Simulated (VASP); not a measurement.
# Hf4Si3O16 (a cell with a defect) in VASP: settings compared, part 2 of 2

VASP 6.6.1. Earlier steps stand in the parts before.

## Step 5: Single point, LDA

Contents of INCAR:

```
PREC = Accurate
ENCUT = 520
EDIFF = 1E-6
ISMEAR = -1
SIGMA = 0.01
LREAL = F
LASPH = T
NELM = 120
ALGO = Normal
ISIF = 2
LWAVE = F
LCHARG = F
NELECT = 150.0
NBANDS = 91
GGA_COMPAT = F
```

Contents of KPOINTS:

```
Automatic mesh
0
Gamma
  1 1 1
  0.25 0.25 0.25
```

Contents of POSCAR:

```
Hf4Si3O16
1.0
    6.6465279248      0.0000000000      0.0000000000
    0.0000000000      6.6465279248      0.0000000000
    0.0000000000      0.0000000000      6.0147349639
Hf Si O
4 3 16
Direct
   -0.0010190809      0.0004500858     -0.0010836996
    0.4987699835      0.5007964777      0.4988842433
   -0.0010081451      0.4996100720      0.2616486300
    0.5000902157      0.0005074945      0.7362149830
   -0.0010095893      0.5002181441      0.7606932530
    0.4992423153      0.0005598494      0.2371307281
   -0.0002310825     -0.0000800496      0.4989275042
    0.0005957081      0.8187847340      0.3188491537
    0.4929819095      0.3015455482      0.7896266262
    0.1805593838      0.5048065397      0.5797849799
    0.6869348651      0.0012845782      0.0636562883
    0.3118528386      0.0006679258      0.0633467757
    0.8179764271      0.4965588921      0.5797431002
   -0.0008019992      0.1816893643      0.3197398202
    0.5067249761      0.7002762476      0.7904237863
    0.2992815540      0.4929835840      0.2074537972
    0.8181511587      0.0006682217      0.6781884674
   -0.0012438976      0.6874751927      0.9345314679
    0.5026805971      0.1814729121      0.4181838627
   -0.0014655431      0.3123515790      0.9340345275
    0.4949466221      0.8188779283      0.4179183706
    0.1810643827     -0.0012815004      0.6788929795
    0.6979948458      0.5062774245      0.2081719709
```

On the command line:

```console
> cat potpaw_LDA.64/Hf_pv/POTCAR potpaw_LDA.64/Si/POTCAR potpaw_LDA.64/O/POTCAR > POTCAR
> mpirun -np 1 vasp_std > vasp.out
```

Wall time 85 s (1 thread of AMD EPYC 9R45 (Zen 5), shared host); peak memory 0.27 GiB.

Results (log left out):

| Item | Value |
| --- | --- |
| Free energy | -210.5843 eV |
| Largest force | 0.530 eV/Å |

Forces on the atoms (eV/Å):
```
Hf   0.076 -0.059  0.000
Hf   0.035 -0.041  0.002
Hf  -0.004  0.066  0.044
Hf  -0.080  0.009 -0.045
Si   0.030  0.014  0.019
Si  -0.041 -0.034 -0.020
Si   0.052 -0.024 -0.002
O   -0.037 -0.035 -0.186
O    0.095 -0.252 -0.448
O    0.000 -0.051 -0.195
O    0.103 -0.019 -0.168
O   -0.096 -0.004 -0.168
O   -0.062  0.026 -0.259
O   -0.008  0.033 -0.211
O   -0.108  0.217 -0.471
O   -0.219  0.109  0.467
O   -0.057 -0.002  0.217
O    0.003  0.115  0.177
O   -0.016  0.067  0.256
O    0.014 -0.082  0.164
O    0.056  0.005  0.198
O    0.012  0.033  0.180
O    0.253 -0.091  0.449
```

Levels at points of the mesh, in eV from the Fermi level:
| k point | band 71 | band 72 | band 73 | band 74 | band 75 | band 76 | band 77 | band 78 | band 79 | band 80 |
| --- | --- | --- | --- | --- | --- | --- | --- | --- | --- | --- |
| (0.25, 0.25, 0.25) | -0.50 | -0.39 | -0.31 | -0.14 | -0.12 | 0.11 | 4.53 | 4.97 | 5.11 | 5.14 |

Caveat: the k points lie up to 1.04 Å⁻¹ apart; the cell carries a net charge on a neutralising background, which shifts energy and pressure; the cell is charged against a uniform background, so pressure and absolute levels hang on convention; spin-orbit coupling is left out, which moves the levels of the heavy elements.

## Step 6: Single point, PBE

Contents of INCAR:

```
  PREC = Accurate
  ENCUT = 520
  EDIFF = 1E-6
  ISMEAR = 0
  SIGMA = 0.01
  LREAL = False
  LASPH = True
  NELM = 120
  ALGO = Normal
  ISIF = 2
  LWAVE = False
  LCHARG = False
  GGA = PE
  NBANDS = 91
  NELECT = 152.0
  GGA_COMPAT = False
```

KPOINTS is that of step 5.

Contents of POSCAR:

```
Hf4Si3O16
1.0
    6.6465279248      0.0000000000      0.0000000000
    0.0000000000      6.6465279248      0.0000000000
    0.0000000000      0.0000000000      6.0147349639
Hf Si O
4 3 16
Direct
    0.0003002688     -0.0005290868     -0.0005545754
    0.5003578155      0.4991919250      0.4994391632
    0.0004936007      0.4991072071      0.2959994982
    0.5005589815     -0.0009337830      0.7028907326
    0.0003600798      0.4993078160      0.7835871825
    0.5004295619     -0.0008232499      0.2153069051
    0.0005673866     -0.0008974177      0.4994445301
    0.0007013780      0.8194179948      0.3232896727
    0.5025861907      0.2914199336      0.7714687839
    0.1798137256      0.4974777997      0.6062024290
    0.6939903510     -0.0006301654      0.0547876834
    0.3075775483     -0.0010204646      0.0539337475
    0.8208524869      0.5014717212      0.6060109189
    0.0009644017      0.1790308596      0.3235184635
    0.4986132110      0.7076298291      0.7719927544
    0.2920134131      0.5008295592      0.2270114142
    0.8206530726     -0.0013750415      0.6754100124
    0.0007023930      0.6921119080      0.9450151647
    0.4983933615      0.1786894527      0.3928973589
    0.0001369921      0.3057026272      0.9440619010
    0.5021438558      0.8197341067      0.3926828204
    0.1802636882     -0.0009896318      0.6755788232
    0.7082263696      0.4969515389      0.2273057333
```

Potentials or basis: VASP PAW PBE potentials, release 64 (Hf_pv, Si, O).

On the command line:

```console
> cat potpaw_PBE.64/Hf_pv/POTCAR potpaw_PBE.64/Si/POTCAR potpaw_PBE.64/O/POTCAR > POTCAR
> mpirun -np 1 vasp_std > vasp.out
```

Run time: 84 s. Hardware: 1 thread of AMD EPYC 9R45 (Zen 5), shared host; peak memory 0.33 GiB.

It converged, with:

* Free energy: -184.5758 eV
* Largest force: 0.218 eV/Å

Forces in eV/Å, atoms in the order of the input:
```
Hf   0.046 -0.056  0.000
Hf   0.011 -0.011  0.001
Hf  -0.038  0.028  0.031
Hf  -0.023  0.042 -0.030
Si  -0.026 -0.001  0.043
Si   0.002  0.032 -0.044
Si   0.004 -0.008  0.001
O   -0.011 -0.131 -0.109
O   -0.026 -0.093 -0.114
O    0.126  0.002 -0.171
O    0.148  0.007 -0.086
O   -0.185  0.008 -0.080
O   -0.085  0.001 -0.135
O   -0.007  0.129 -0.112
O    0.026  0.040 -0.131
O   -0.042 -0.026  0.127
O   -0.128  0.008  0.108
O   -0.007  0.185  0.080
O   -0.002  0.082  0.131
O   -0.005 -0.147  0.086
O   -0.001 -0.130  0.175
O    0.131  0.012  0.111
O    0.090  0.028  0.119
```

Levels at points of the mesh, in eV from the Fermi level:
```
           k point  band 72  band 73  band 74  band 75  band 76  band 77  band 78  band 79  band 80  band 81
(0.25, 0.25, 0.25)    -0.97    -0.80    -0.67    -0.28    -0.07     3.23     3.45     3.47     4.11     4.16
```

Caveat: the k points lie up to 1.04 Å⁻¹ apart; the cell carries a net charge on a neutralising background, which shifts energy and pressure; the cell is charged against a uniform background, so pressure and absolute levels hang on convention; spin-orbit coupling is left out, which moves the levels of the heavy elements.

## Step 7: Single point, PBE

Contents of INCAR:

```
SYSTEM = Hf4Si3O16
PREC = Accurate
ENCUT = 520
EDIFF = 1E-6
ISMEAR = 0
SIGMA = 0.01
LREAL = .False.
LASPH = .True.
NELM = 120
ALGO = Normal
ISIF = 2
LWAVE = .False.
LCHARG = .True.
GGA = PE
LELF = .True.
LVHAR = .True.
NBANDS = 91
NELECT = 150.0
GGA_COMPAT = .False.
```

KPOINTS is that of step 6.

Contents of POSCAR:

```
Hf4Si3O16
1.0
    6.6465279248      0.0000000000      0.0000000000
    0.0000000000      6.6465279248      0.0000000000
    0.0000000000      0.0000000000      6.0147349639
Hf Si O
4 3 16
Direct
   -0.0010190809      0.0004500858     -0.0010836996
    0.4987699835      0.5007964777      0.4988842433
   -0.0010081451      0.4996100720      0.2616486300
    0.5000902157      0.0005074945      0.7362149830
   -0.0010095893      0.5002181441      0.7606932530
    0.4992423153      0.0005598494      0.2371307281
   -0.0002310825     -0.0000800496      0.4989275042
    0.0005957081      0.8187847340      0.3188491537
    0.4929819095      0.3015455482      0.7896266262
    0.1805593838      0.5048065397      0.5797849799
    0.6869348651      0.0012845782      0.0636562883
    0.3118528386      0.0006679258      0.0633467757
    0.8179764271      0.4965588921      0.5797431002
   -0.0008019992      0.1816893643      0.3197398202
    0.5067249761      0.7002762476      0.7904237863
    0.2992815540      0.4929835840      0.2074537972
    0.8181511587      0.0006682217      0.6781884674
   -0.0012438976      0.6874751927      0.9345314679
    0.5026805971      0.1814729121      0.4181838627
   -0.0014655431      0.3123515790      0.9340345275
    0.4949466221      0.8188779283      0.4179183706
    0.1810643827     -0.0012815004      0.6788929795
    0.6979948458      0.5062774245      0.2081719709
```

Potentials or basis: VASP PAW PBE potentials, release 64 (Hf_pv, Si, O).

On the command line:

```console
> cat potpaw_PBE.64/Hf_pv/POTCAR potpaw_PBE.64/Si/POTCAR potpaw_PBE.64/O/POTCAR > POTCAR
> mpirun -np 1 vasp_std > vasp.out
```

OUTCAR:

```text
SYSTEM = Hf4Si3O16
   PREC = Accurate
   ENCUT = 520
   EDIFF = 1E-6
   ISMEAR = 0
   LREAL = .False.
   LASPH = .True.
   NELM = 120
   ISIF = 2
   GGA = PE
   NELECT = 150.0

 ion  position               nearest neighbor table
   1  0.999  0.000  0.999-  20 2.11  11 2.11  12 2.12  18 2.12   8 2.27  17 2.27  22 2.27  14 2.27
                             7 3.01   7 3.01   4 3.67   3 3.67   3 3.68   4 3.69
   2  0.499  0.501  0.499-  21 2.17  10 2.17  13 2.18  19 2.18  23 2.19   9 2.19  16 2.20  15 2.20
                             4 3.62   3 3.62   3 3.62   4 3.62
   3  0.999  0.500  0.262-  16 2.02  23 2.03  14 2.14   8 2.15  13 2.26  10 2.26  18 2.33  20 2.33
                             5 3.00   5 3.01   2 3.62   2 3.62   1 3.67   1 3.68
   4  0.500  0.001  0.736-  15 2.02   9 2.03  17 2.14  22 2.15  19 2.26  21 2.26  11 2.33  12 2.33
                             6 3.00   6 3.01   2 3.62   2 3.62   1 3.67   1 3.69
   5  0.999  0.500  0.761-  13 1.62  10 1.63  18 1.63  20 1.63   3 3.00   3 3.01
   6  0.499  0.001  0.237-  19 1.62  21 1.63  12 1.63  11 1.63   4 3.00   4 3.01
   7  1.000  1.000  0.499-  17 1.62  14 1.62   8 1.62  22 1.62   1 3.01   1 3.01
   8  0.001  0.819  0.319-   7 1.62   3 2.15   1 2.27
   9  0.493  0.302  0.790-   4 2.03   2 2.19
  10  0.181  0.505  0.580-   5 1.63   2 2.17   3 2.26
  11  0.687  0.001  0.064-   6 1.63   1 2.11   4 2.33
  12  0.312  0.001  0.063-   6 1.63   1 2.12   4 2.33
  13  0.818  0.497  0.580-   5 1.62   2 2.18   3 2.26
  14  0.999  0.182  0.320-   7 1.62   3 2.14   1 2.27
  15  0.507  0.700  0.790-   4 2.02   2 2.20
  16  0.299  0.493  0.207-   3 2.02   2 2.20
  17  0.818  0.001  0.678-   7 1.62   4 2.14   1 2.27
  18  0.999  0.687  0.935-   5 1.63   1 2.12   3 2.33
  19  0.503  0.181  0.418-   6 1.62   2 2.18   4 2.26
  20  0.999  0.312  0.934-   5 1.63   1 2.11   3 2.33
  21  0.495  0.819  0.418-   6 1.63   2 2.17   4 2.26
  22  0.181  0.999  0.679-   7 1.62   4 2.15   1 2.27
  23  0.698  0.506  0.208-   3 2.03   2 2.19

  LATTYP: Found a simple tetragonal cell.
 ALAT       =     6.6465279248
 C/A-ratio  =     0.9049439094

  Lattice vectors:

 A1 = (   6.6465279248,   0.0000000000,   0.0000000000)
 A2 = (   0.0000000000,   6.6465279248,   0.0000000000)
 A3 = (   0.0000000000,   0.0000000000,   6.0147349639)

Analysis of symmetry for initial positions (statically):
[... 175 lines left out ...]
   LEPSILON=     F    determine dielectric tensor
   LRPA    =     F    only Hartree local field effects (RPA)
 non-spin polarized calculation
 Gauss-broadening in eV      SIGMA  =   0.01
  energy-cutoff  :      520.00
  volume of cell :      265.71
 maximum number of plane-waves:      7149
 NGX is ok and might be reduce to    50
   NGX = 25   NGY = 25   NGZ = 23

 number of electron     149.9999963 magnetization

 Free energy of the ion-electron system (eV)
  ---------------------------------------------------
  ext. energy  EPLUGINS =         0.00000000
  ---------------------------------------------------
  free energy    TOTEN  =      -191.42955693 eV

  energy without entropy =     -191.42955693  energy(sigma->0) =     -191.42955693

 E-fermi :   2.7758     XC(G=0): -10.7579

 val. band max:        2.7168421605   @ k =  -0.2500   0.2500   0.2500
 cond. band min:       2.8952507643   @ k =   0.2500  -0.2500   0.2500
 fundamental gap:      0.1784086038
 Fermi energy:         2.7758162670

 k-point     1 :       0.2500    0.2500    0.2500
  band No.  band energies     occupation
      1     -27.7255      2.00000
      2     -27.6896      2.00000
      3     -27.6885      2.00000
      4     -26.8611      2.00000
      5     -26.8599      2.00000
      6     -26.8360      2.00000
[... 349 lines left out ...]
     86       9.2912      0.00000
     87       9.3782      0.00000
 [bands above 87 left out]

------------------------ aborting loop because EDIFF is reached ----------------------------------------

  FORCE on cell =-STRESS in cart. coord.  units (eV):
  Direction    XX          YY          ZZ          XY          YZ          ZX
  --------------------------------------------------------------------------------------
  -------------------------------------------------------------------------------------
  Total       18.9907275     18.9780393     19.6785985      0.1396957      0.0275455     -0.0076321
  in kB      114.5106875    114.4341801    118.6584264      0.8423401      0.1660945     -0.0460201
  external PRESSURE =     115.8677647 kB  Pullay stress =       0.0000000 kB

 VOLUME and BASIS-vectors are now :
 -----------------------------------------------------------------------------
  energy-cutoff  :      520.00
  volume of cell :      265.71
      direct lattice vectors                 reciprocal lattice vectors
     6.646527925  0.000000000  0.000000000     0.150454495  0.000000000  0.000000000
     0.000000000  6.646527925  0.000000000     0.000000000  0.150454495  0.000000000
     0.000000000  0.000000000  6.014734964     0.000000000  0.000000000  0.166258365

 POSITION                                       TOTAL-FORCE (eV/Angst)
 -----------------------------------------------------------------------------------
      6.63975      0.00299      6.00822         0.079270     -0.062451     -0.000354
      3.31509      3.32856      3.00066         0.035162     -0.041458      0.003035
      6.63983      3.32067      1.57375        -0.007887      0.069280      0.025225
      3.32386      0.00337      4.42814        -0.082523      0.011515     -0.027714
      6.63982      3.32471      4.57537         0.032855      0.012805      0.020695
      3.31823      0.00372      1.42628        -0.040535     -0.036437     -0.021986
[... 15 lines left out ...]
      1.20345      6.63801      4.08336         0.104068      0.031141      0.110835
      4.63924      3.36499      1.25210         0.033425     -0.084686      0.083614
 -----------------------------------------------------------------------------------
    total drift:                               -0.001981      0.001009      0.000108

  FREE ENERGIE OF THE ION-ELECTRON SYSTEM (eV)
  ---------------------------------------------------
  free  energy   TOTEN  =      -191.4295569285 eV

  energy  without entropy=     -191.4295569285  energy(sigma->0) =     -191.42955693
```

OSZICAR:

```text
N       E                     dE             d eps       ncg     rms          rms(c)
DAV:   1     0.102265386304E+04    0.10227E+04   -0.84175E+04   728   0.161E+03
DAV:   2    -0.153550013120E+03   -0.11762E+04   -0.11495E+04   892   0.403E+02
DAV:   3    -0.222716963300E+03   -0.69167E+02   -0.68661E+02   824   0.956E+01
[... 17 lines left out ...]
DAV:  21    -0.191429563279E+03    0.22930E-05   -0.23635E-04   840   0.233E-02    0.873E-02
DAV:  22    -0.191429561771E+03    0.15085E-05   -0.88651E-05   888   0.178E-02    0.430E-02
DAV:  23    -0.191429561102E+03    0.66873E-06   -0.13132E-05   664   0.101E-02    0.477E-02
DAV:  24    -0.191429556934E+03    0.41682E-05   -0.13657E-05   544   0.658E-03    0.202E-02
DAV:  25    -0.191429556928E+03    0.51077E-08   -0.27784E-06   440   0.330E-03
   1 F= -.19142956E+03 E0= -.19142956E+03  d E =-.175074E-17
```

It took 2 min on 1 thread of AMD EPYC 9R45 (Zen 5), shared host; peak memory 0.34 GiB.

Results:

```yaml
Free_energy: -191.4296 eV
Largest_force: 0.220 eV/Å
```

Forces on the atoms (eV/Å):
```
Hf   0.079 -0.062  0.000
Hf   0.035 -0.041  0.003
Hf  -0.008  0.069  0.025
Hf  -0.083  0.012 -0.028
Si   0.033  0.013  0.021
Si  -0.041 -0.036 -0.022
Si   0.053 -0.024 -0.002
O   -0.036 -0.128 -0.117
O    0.088 -0.033 -0.083
O    0.096 -0.038 -0.078
O    0.145 -0.013 -0.106
O   -0.141 -0.008 -0.109
O   -0.162  0.014 -0.145
O   -0.008  0.123 -0.141
O   -0.102 -0.008 -0.106
O    0.007  0.102  0.102
O   -0.148 -0.002  0.147
O    0.006  0.160  0.118
O   -0.005  0.168  0.143
O    0.009 -0.124  0.103
O    0.044 -0.090  0.081
O    0.104  0.031  0.111
O    0.033 -0.085  0.084
```

Caveat: the k points lie up to 1.04 Å⁻¹ apart; the cell carries a net charge on a neutralising background, which shifts energy and pressure; the cell is charged against a uniform background, so pressure and absolute levels hang on convention; spin-orbit coupling is left out, which moves the levels of the heavy elements.
